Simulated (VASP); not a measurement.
# NaCaBe2B2O6F (Cc) in VASP: electric field gradients with r2SCAN

Aim: the electric field gradients of NaCaBe2B2O6F with r2SCAN.

Everything below comes from runs of VASP 6.6.1. Logs are shortened: lines on timing, memory, paths and dates and some standing lists are left out, and cuts for length are marked.

### 1 The cell of the first run

Symmetry: Cc, No. 9, monoclinic system. The conventional cell has a = 4.623 Å, b = 8.008 Å, c = 14.182 Å, α = 90.00°, β = 90.00°, γ = 90.00°. Na (site symmetry 1) has 3 F at 2.39 to 3.23 Å and 12 O at 2.45 to 3.56 Å and 6 Be at 2.98 to 3.22 Å and 6 B at 3.23 to 3.44 Å and 2 Ca at 3.54 to 3.55 Å within 3.6 Å. Within 3.6 Å of Ca (site symmetry 1) lie 12 O at 2.35 to 3.52 Å and 6 B at 2.94 to 3.27 Å and 6 Be at 3.15 to 3.42 Å and 2 Na at 3.54 to 3.55 Å. Be (site symmetry 1) has 3 O at 1.59 to 1.61 Å and 1 F at 1.66 Å within 2.1 Å. Within 2.1 Å of Be (site symmetry 1) lie 3 O at 1.59 to 1.62 Å and 1 F at 1.66 Å. B (site symmetry 1) has 3 O at 1.37 to 1.39 Å within 1.8 Å. B (site symmetry 1) has 3 O at 1.37 to 1.38 Å within 1.8 Å. O (site symmetry 1) has 1 B at 1.37 Å and 1 Be at 1.60 Å within 1.8 Å. O (site symmetry 1) has 1 B at 1.38 Å and 1 Be at 1.61 Å within 1.8 Å.

### 2 Electric field gradients, r2SCAN

File POSCAR:

```
NaCaBe2B2O6F
1.0
    2.3116000000     -4.0040000000      0.0000000000
    2.3116000000      4.0040000000      0.0000000000
    0.0000000000      0.0000000000     14.1820000000
Na Ca Be B O F
2 2 4 4 12 2
Direct
    0.8874656521      0.8810133399      0.8623481276
    0.8810133399      0.8874656521      0.3623481276
    0.8852033732      0.9056050813      0.1119127844
    0.9056050813      0.8852033732      0.6119127844
    0.2580947613      0.5795990391      0.9740767695
    0.5795990391      0.2580947613      0.4740767695
    0.2085541062      0.5715670225      0.7493376760
    0.5715670225      0.2085541062      0.2493376760
    0.5246177251      0.2195137614      0.7228451687
    0.2195137614      0.5246177251      0.2228451687
    0.5905379767      0.2294105165      1.0005229582
    0.2294105165      0.5905379767      0.5005229582
    0.5561777589      0.5076373950      0.9961429455
    0.5076373950      0.5561777589      0.4961429455
    0.3242111989      0.9203291069      0.0243836514
    0.9203291069      0.3242111989      0.5243836514
    0.8988852127      0.2571513232      0.9856714412
    0.2571513232      0.8988852127      0.4856714412
    0.2435235981      0.2512061671      0.7317902974
    0.2512061671      0.2435235981      0.2317902974
    0.8331052921      0.4956190720      0.7361642274
    0.4956190720      0.8331052921      0.2361642274
    0.4761547893      0.9102490255      0.6954238810
    0.9102490255      0.4761547893      0.1954238810
    0.3008290931      0.6871386117      0.8609800718
    0.6871386117      0.3008290931      0.3609800718
```

File INCAR.step1:

```
ALGO = Normal
EDIFF = 1E-4
ENCUT = 520
GGA = PE
ISMEAR = -1
LASPH = True
LCHARG = False
LREAL = Auto
LWAVE = True
NBANDS = 89
NELM = 100
PREC = Accurate
SIGMA = 0.02
```

File INCAR.step2:

```
ALGO = Normal
EDIFF = 1E-8
ENCUT = 520
ISIF = 2
ISMEAR = -1
ISTART = 1
LASPH = True
LCHARG = False
LEFG = True
LMIXTAU = True
LREAL = Auto
LWAVE = False
METAGGA = R2SCAN
NBANDS = 89
NELM = 100
PREC = Accurate
SIGMA = 0.02
```

File KPOINTS:

```
k-points
0
Gamma
  5 5 2
```

Potentials or basis: VASP PAW PBE potentials, release 64 (Na_pv, Ca_sv, Be, B, O, F).

Launch:

```
> cat potpaw_PBE.64/Na_pv/POTCAR potpaw_PBE.64/Ca_sv/POTCAR potpaw_PBE.64/Be/POTCAR potpaw_PBE.64/B/POTCAR potpaw_PBE.64/O/POTCAR potpaw_PBE.64/F/POTCAR > POTCAR
> cp INCAR.step1 INCAR
> mpirun -np 1 vasp_std > vasp.out
> cp INCAR.step2 INCAR
> mpirun -np 1 vasp_std > vasp.out
```

OUTCAR:

```text
EDIFF = 1E-8
   ENCUT = 520
   ISIF = 2
   ISMEAR = -1
   ISTART = 1
   LASPH = True
   LREAL = Auto
   METAGGA = R2SCAN
   NELM = 100
   PREC = Accurate

 ion  position               nearest neighbor table
   1  0.887  0.881  0.862-
   2  0.881  0.887  0.362-
   3  0.885  0.906  0.112-  15 2.35  20 2.36  24 2.36  13 2.37  17 2.40  22 2.42
   4  0.906  0.885  0.612-  16 2.35  19 2.36  23 2.36  14 2.37  18 2.40  21 2.42
   5  0.258  0.580  0.974-  17 1.59  13 1.60  15 1.61  25 1.66
   6  0.580  0.258  0.474-  18 1.59  14 1.60  16 1.61  26 1.66
   7  0.209  0.572  0.749-  19 1.59  21 1.60  23 1.62  25 1.66
   8  0.572  0.209  0.249-  20 1.59  22 1.60  24 1.62  26 1.66
   9  0.525  0.220  0.723-  21 1.37  19 1.38  23 1.39
  10  0.220  0.525  0.223-  22 1.37  20 1.38  24 1.39
  11  0.591  0.229  0.001-  13 1.37  17 1.38  15 1.38
  12  0.229  0.591  0.501-  14 1.37  18 1.38  16 1.38
  13  0.556  0.508  0.996-  11 1.37   5 1.60   3 2.37
  14  0.508  0.556  0.496-  12 1.37   6 1.60   4 2.37
[... 8 lines left out ...]
  23  0.476  0.910  0.695-   9 1.39   7 1.62   4 2.36
  24  0.910  0.476  0.195-  10 1.39   8 1.62   3 2.36
  25  0.301  0.687  0.861-   7 1.66   5 1.66
  26  0.687  0.301  0.361-   8 1.66   6 1.66

  LATTYP: Found a base centered orthorhombic cell.
 ALAT       =     4.6232000000
 B/A-ratio  =     1.7321335871
 C/A-ratio  =     3.0675722443

  Lattice vectors:

 A1 = (   2.3116000000,  -4.0040000000,   0.0000000000)
 A2 = (   2.3116000000,   4.0040000000,   0.0000000000)
 A3 = (   0.0000000000,   0.0000000000,  14.1820000000)

Analysis of symmetry for initial positions (statically):
=====================================================================
 Subroutine PRICEL returns:
 Original cell was already a primitive cell.

 Routine SETGRP: Setting up the symmetry group for a
 base centered orthorhombic supercell.

 Subroutine GETGRP returns: Found  2 space group operations
 (whereof  1 operations were pure point group operations)
 out of a pool of  8 trial point group operations.

The static configuration has the point symmetry C_1 .
 The point group associated with its full space group is C_1h.

Analysis of symmetry for dynamics (positions and initial velocities):
=====================================================================
 Subroutine PRICEL returns:
 Original cell was already a primitive cell.

 Routine SETGRP: Setting up the symmetry group for a
 base centered orthorhombic supercell.

 Subroutine GETGRP returns: Found  2 space group operations
 (whereof  1 operations were pure point group operations)
 out of a pool of  8 trial point group operations.

The dynamic configuration has the point symmetry C_1 .
 The point group associated with its full space group is C_1h.

 Subroutine INISYM returns: Found  2 space group operations
 (whereof  1 operations are pure point group operations),
 and found     1 'primitive' translations

----------------------------------------------------------------------------------------

                                     Primitive cell

  volume of cell :     262.5272

  direct lattice vectors                    reciprocal lattice vectors
     2.311600000 -4.004000000  0.000000000     0.216300398 -0.124875125  0.000000000
     2.311600000  4.004000000  0.000000000     0.216300398  0.124875125  0.000000000
     0.000000000  0.000000000 14.182000000     0.000000000  0.000000000  0.070511917

  length of vectors
     4.623365718  4.623365718 14.182000000     0.249759202  0.249759202  0.070511917

  position of ions in fractional coordinates (direct lattice)
     0.887465652  0.881013340  0.862348128
     0.881013340  0.887465652  0.362348128
     0.885203373  0.905605081  0.111912784
     0.905605081  0.885203373  0.611912784
     0.258094761  0.579599039  0.974076770
     0.579599039  0.258094761  0.474076770
[... 18 lines left out ...]
     0.300829093  0.687138612  0.860980072
     0.687138612  0.300829093  0.360980072

[... 98 lines left out ...]
   NFREE  =      0    steps in history (QN), initial steepest desc. (CG)
   ISIF   =      2    stress and relaxation
   ISYM   =      2    0-nonsym 1-usesym 2-fastsym
   POTIM  = 0.5000    time-step for ionic-motion
   TEBEG  =    0.0;   TEEND  =   0.0 temperature during run
   PSTRESS=    0.0 pullay stress
   NELECT =     140.0000    total number of electrons
   NUPDOWN=      -1.0000    fix difference up-down
   EMIN   =  10.00;   EMAX   =-10.00  energy-range for DOS
   EFERMI =   0.00;   METHOD = LEGACY
   ISMEAR =    -1;   SIGMA  =   0.02  broadening in eV -4-tet -1-fermi 0-gaus
   EFERMI_NEDOS =   21; number of points for ismear=-14 and -15
   IALGO  =     38    algorithm
   IMIX   =      4    mixing-type and parameters
     AMIX     =   0.40;   BMIX     =  1.00
     AMIX_MAG =   1.60;   BMIX_MAG =  1.00
  volume/ion in A,a.u.               =      10.10        68.14
  Fermi-wavevector in a.u.,A,eV,Ry     =   1.327576  2.508755 23.979702  1.762458
  Thomas-Fermi vector in A             =   2.456878
   LORBIT       =      0    0 simple, 1 ext, 2 COOP (PROOUT), +10 PAW based schemes
   METAGGA = R2SCAN    functional components
   LHFCALC =     F    Hartree Fock is set to
   AEXX    =    0.0000 exact exchange contribution
   IVDW    =     0    specifies the selected vdW correction
   LEPSILON=     F    determine dielectric tensor
   LRPA    =     F    only Hartree local field effects (RPA)
 non-spin polarized calculation
  energy-cutoff  :      520.00
  volume of cell :      262.53
 maximum number of plane-waves:      7108
 NGX is ok and might be reduce to    36
   NGX = 17   NGY = 17   NGZ = 53

 number of electron     140.0000004 magnetization

 Free energy of the ion-electron system (eV)
  ---------------------------------------------------
  ext. energy  EPLUGINS =         0.00000000
  ---------------------------------------------------
  free energy    TOTEN  =      -222.57564686 eV

  energy without entropy =     -222.57564686  energy(sigma->0) =     -222.57564686

 E-fermi :   1.3683     XC(G=0): -10.5396

 val. band max:        0.7777301123   @ k =   0.4000  -0.0000   0.0000
 cond. band min:       6.6569756689   @ k =   0.0000   0.0000   0.0000
 fundamental gap:      5.8792455566
 Fermi energy:         1.3683039310

 k-point     1 :       0.0000    0.0000    0.0000
  band No.  band energies     occupation
      1     -37.8351      2.00000
      2     -37.8351      2.00000
      3     -22.9837      2.00000
      4     -22.9835      2.00000
      5     -20.9596      2.00000
      6     -20.9595      2.00000
[... 1519 lines left out ...]
     81      10.1705      0.00000
     82      10.1705      0.00000
 [bands above 82 left out]

------------------------ aborting loop because EDIFF is reached ----------------------------------------

  FORCE on cell =-STRESS in cart. coord.  units (eV):
  Direction    XX          YY          ZZ          XY          YZ          ZX
  --------------------------------------------------------------------------------------
  -------------------------------------------------------------------------------------
  Total       -0.7014073     -0.9997288     -0.0887689      0.0000000      0.0000000     -0.1995572
  in kB       -4.2806198     -6.1012465     -0.5417477      0.0000000      0.0000000     -1.2178781
  external PRESSURE =      -3.6412047 kB  Pullay stress =       0.0000000 kB

 VOLUME and BASIS-vectors are now :
 -----------------------------------------------------------------------------
  energy-cutoff  :      520.00
  volume of cell :      262.53
      direct lattice vectors                 reciprocal lattice vectors
     2.311600000 -4.004000000  0.000000000     0.216300398 -0.124875125  0.000000000
     2.311600000  4.004000000  0.000000000     0.216300398  0.124875125  0.000000000
     0.000000000  0.000000000 14.182000000     0.000000000  0.000000000  0.070511917

 POSITION                                       TOTAL-FORCE (eV/Angst)
 -----------------------------------------------------------------------------------
      4.08802     -0.02584     12.22982        -0.003196     -0.032540      0.001163
      4.08802      0.02584      5.13882        -0.003196      0.032540      0.001163
      4.13963      0.08169      1.58715        -0.005186      0.038725     -0.012582
      4.13963     -0.08169      8.67815        -0.005186     -0.038725     -0.012582
      1.93641      1.28730     13.81436        -0.017385     -0.007349      0.016479
      1.93641     -1.28730      6.72336        -0.017385      0.007349      0.016479
[... 18 lines left out ...]
      2.28379      1.54678     12.21042         0.002492     -0.004991     -0.006710
      2.28379     -1.54678      5.11942         0.002492      0.004991     -0.006710
 -----------------------------------------------------------------------------------
    total drift:                                0.030094      0.000000     -0.037125

  FREE ENERGIE OF THE ION-ELECTRON SYSTEM (eV)
  ---------------------------------------------------
  free  energy   TOTEN  =      -222.5756468599 eV

  energy  without entropy=     -222.5756468599  energy(sigma->0) =     -222.57564686

 Electric field gradients (V/A^2)
---------------------------------------------------------------------
 ion       V_xx      V_yy      V_zz      V_xy      V_xz      V_yz
---------------------------------------------------------------------
   1       3.087     3.907    -6.994    -1.609     2.125    -8.875
   2       3.087     3.907    -6.994     1.609     2.125     8.875
   3      20.692    11.521   -32.212     0.082    -2.236     0.799
   4      20.692    11.521   -32.212    -0.082    -2.236    -0.799
   5      -4.266    -2.528     6.795     0.018    -1.904    -0.701
   6      -4.266    -2.528     6.795    -0.018    -1.904     0.701
[... 18 lines left out ...]
  25     -37.020   -35.799    72.818    -0.545     6.245    -7.345
  26     -37.020   -35.799    72.818     0.545     6.245     7.345
---------------------------------------------------------------------

 Electric field gradients after diagonalization (V/A^2)
 (convention: |V_zz| > |V_xx| > |V_yy|)
----------------------------------------------------------------------
 ion       V_xx      V_yy      V_zz     asymmetry (V_yy - V_xx)/ V_zz
----------------------------------------------------------------------
   1       9.770     2.265   -12.035       0.624
   2       9.770     2.265   -12.035       0.624
   3      20.786    11.535   -32.321       0.286
   4      20.786    11.535   -32.321       0.286
   5      -4.590    -2.573     7.163       0.282
   6      -4.590    -2.573     7.163       0.282
[... 18 lines left out ...]
  25     -37.389   -36.279    73.668       0.015
  26     -37.389   -36.279    73.668       0.015
----------------------------------------------------------------------

           NMR quadrupolar parameters

 Cq : quadrupolar parameter    Cq=e*Q*V_zz/h
 eta: asymmetry parameters     (V_yy - V_xx)/ V_zz
 Q  : nuclear electric quadrupole moment in mb (millibarn)
----------------------------------------------------------------------
 ion       Cq(MHz)       eta       Q (mb)
----------------------------------------------------------------------
   1      -0.029       0.624       1.000
   2      -0.029       0.624       1.000
   3      -0.078       0.286       1.000
   4      -0.078       0.286       1.000
   5       0.017       0.282       1.000
   6       0.017       0.282       1.000
[... 18 lines left out ...]
  25       0.178       0.015       1.000
  26       0.178       0.015       1.000
----------------------------------------------------------------------
```

It took 53 min on 1 thread of Intel Xeon Platinum 8375C at 2.90GHz (Ice Lake), shared host; peak memory 0.59 GiB.

What came out:

- Free energy: -222.5756 eV
- Pressure: -0.4 GPa
- Largest force: 0.206 eV/Å
- Band gap on the k mesh: 5.88 eV (least direct gap 6.14 eV)
- Largest electric field gradient by atom: Na -12.0; Ca -32.3; Be +7.2, +7.0 (each value once); B +35.1, +35.3 (each value once); O -60.7, +59.5, +59.2, -59.7, -61.7, +61.9 (each value once); F +73.7 V/Å²

Forces in eV/Å, atoms in the order of the input:
```
Na  -0.003 -0.033  0.001
Na  -0.003  0.033  0.001
Ca  -0.005  0.039 -0.013
Ca  -0.005 -0.039 -0.013
Be  -0.017 -0.007  0.016
Be  -0.017  0.007  0.016
Be  -0.023 -0.011 -0.034
Be  -0.023  0.011 -0.034
B    0.009 -0.001  0.009
B    0.009  0.001  0.009
B   -0.001  0.002 -0.005
B   -0.001 -0.002 -0.005
O   -0.126 -0.104 -0.038
O   -0.126  0.104 -0.038
O    0.161 -0.077 -0.079
O    0.161  0.077 -0.079
O    0.007  0.167 -0.013
O    0.007 -0.167 -0.013
O    0.123 -0.074  0.035
O    0.123  0.074  0.035
O   -0.152 -0.049  0.013
O   -0.152  0.049  0.013
O    0.025  0.169  0.115
O    0.025 -0.169  0.115
F    0.002 -0.005 -0.007
F    0.002  0.005 -0.007
```

Electric field gradients, principal values (V/Å²):
```
atom    least   middle  greatest (by size)
1 Na    2.265    9.770             -12.035
2 Na    2.265    9.770             -12.035
3 Ca   11.535   20.786             -32.321
4 Ca   11.535   20.786             -32.321
5 Be   -2.573   -4.590               7.163
6 Be   -2.573   -4.590               7.163
7 Be   -2.860   -4.110               6.970
8 Be   -2.860   -4.110               6.970
 9 B  -16.517  -18.574              35.092
10 B  -16.517  -18.574              35.092
11 B  -17.444  -17.834              35.278
12 B  -17.444  -17.834              35.278
13 O    1.891   58.772             -60.663
14 O    1.891   58.772             -60.663
15 O   -2.234  -57.230              59.465
16 O   -2.234  -57.230              59.465
17 O   -3.008  -56.204              59.213
18 O   -3.008  -56.204              59.213
19 O    3.247   56.488             -59.735
20 O    3.247   56.488             -59.735
21 O    0.803   60.862             -61.664
22 O    0.803   60.862             -61.664
23 O   -4.227  -57.643              61.870
24 O   -4.227  -57.643              61.870
25 F  -36.279  -37.389              73.668
26 F  -36.279  -37.389              73.668
```

Caveat: without QUAD_EFG the Cq values of the log hold for a quadrupole moment of 1 mb, not for the nuclei; the PAW data sets were made with another functional, which shifts forces and pressure a little. A k mesh can miss the band edges.
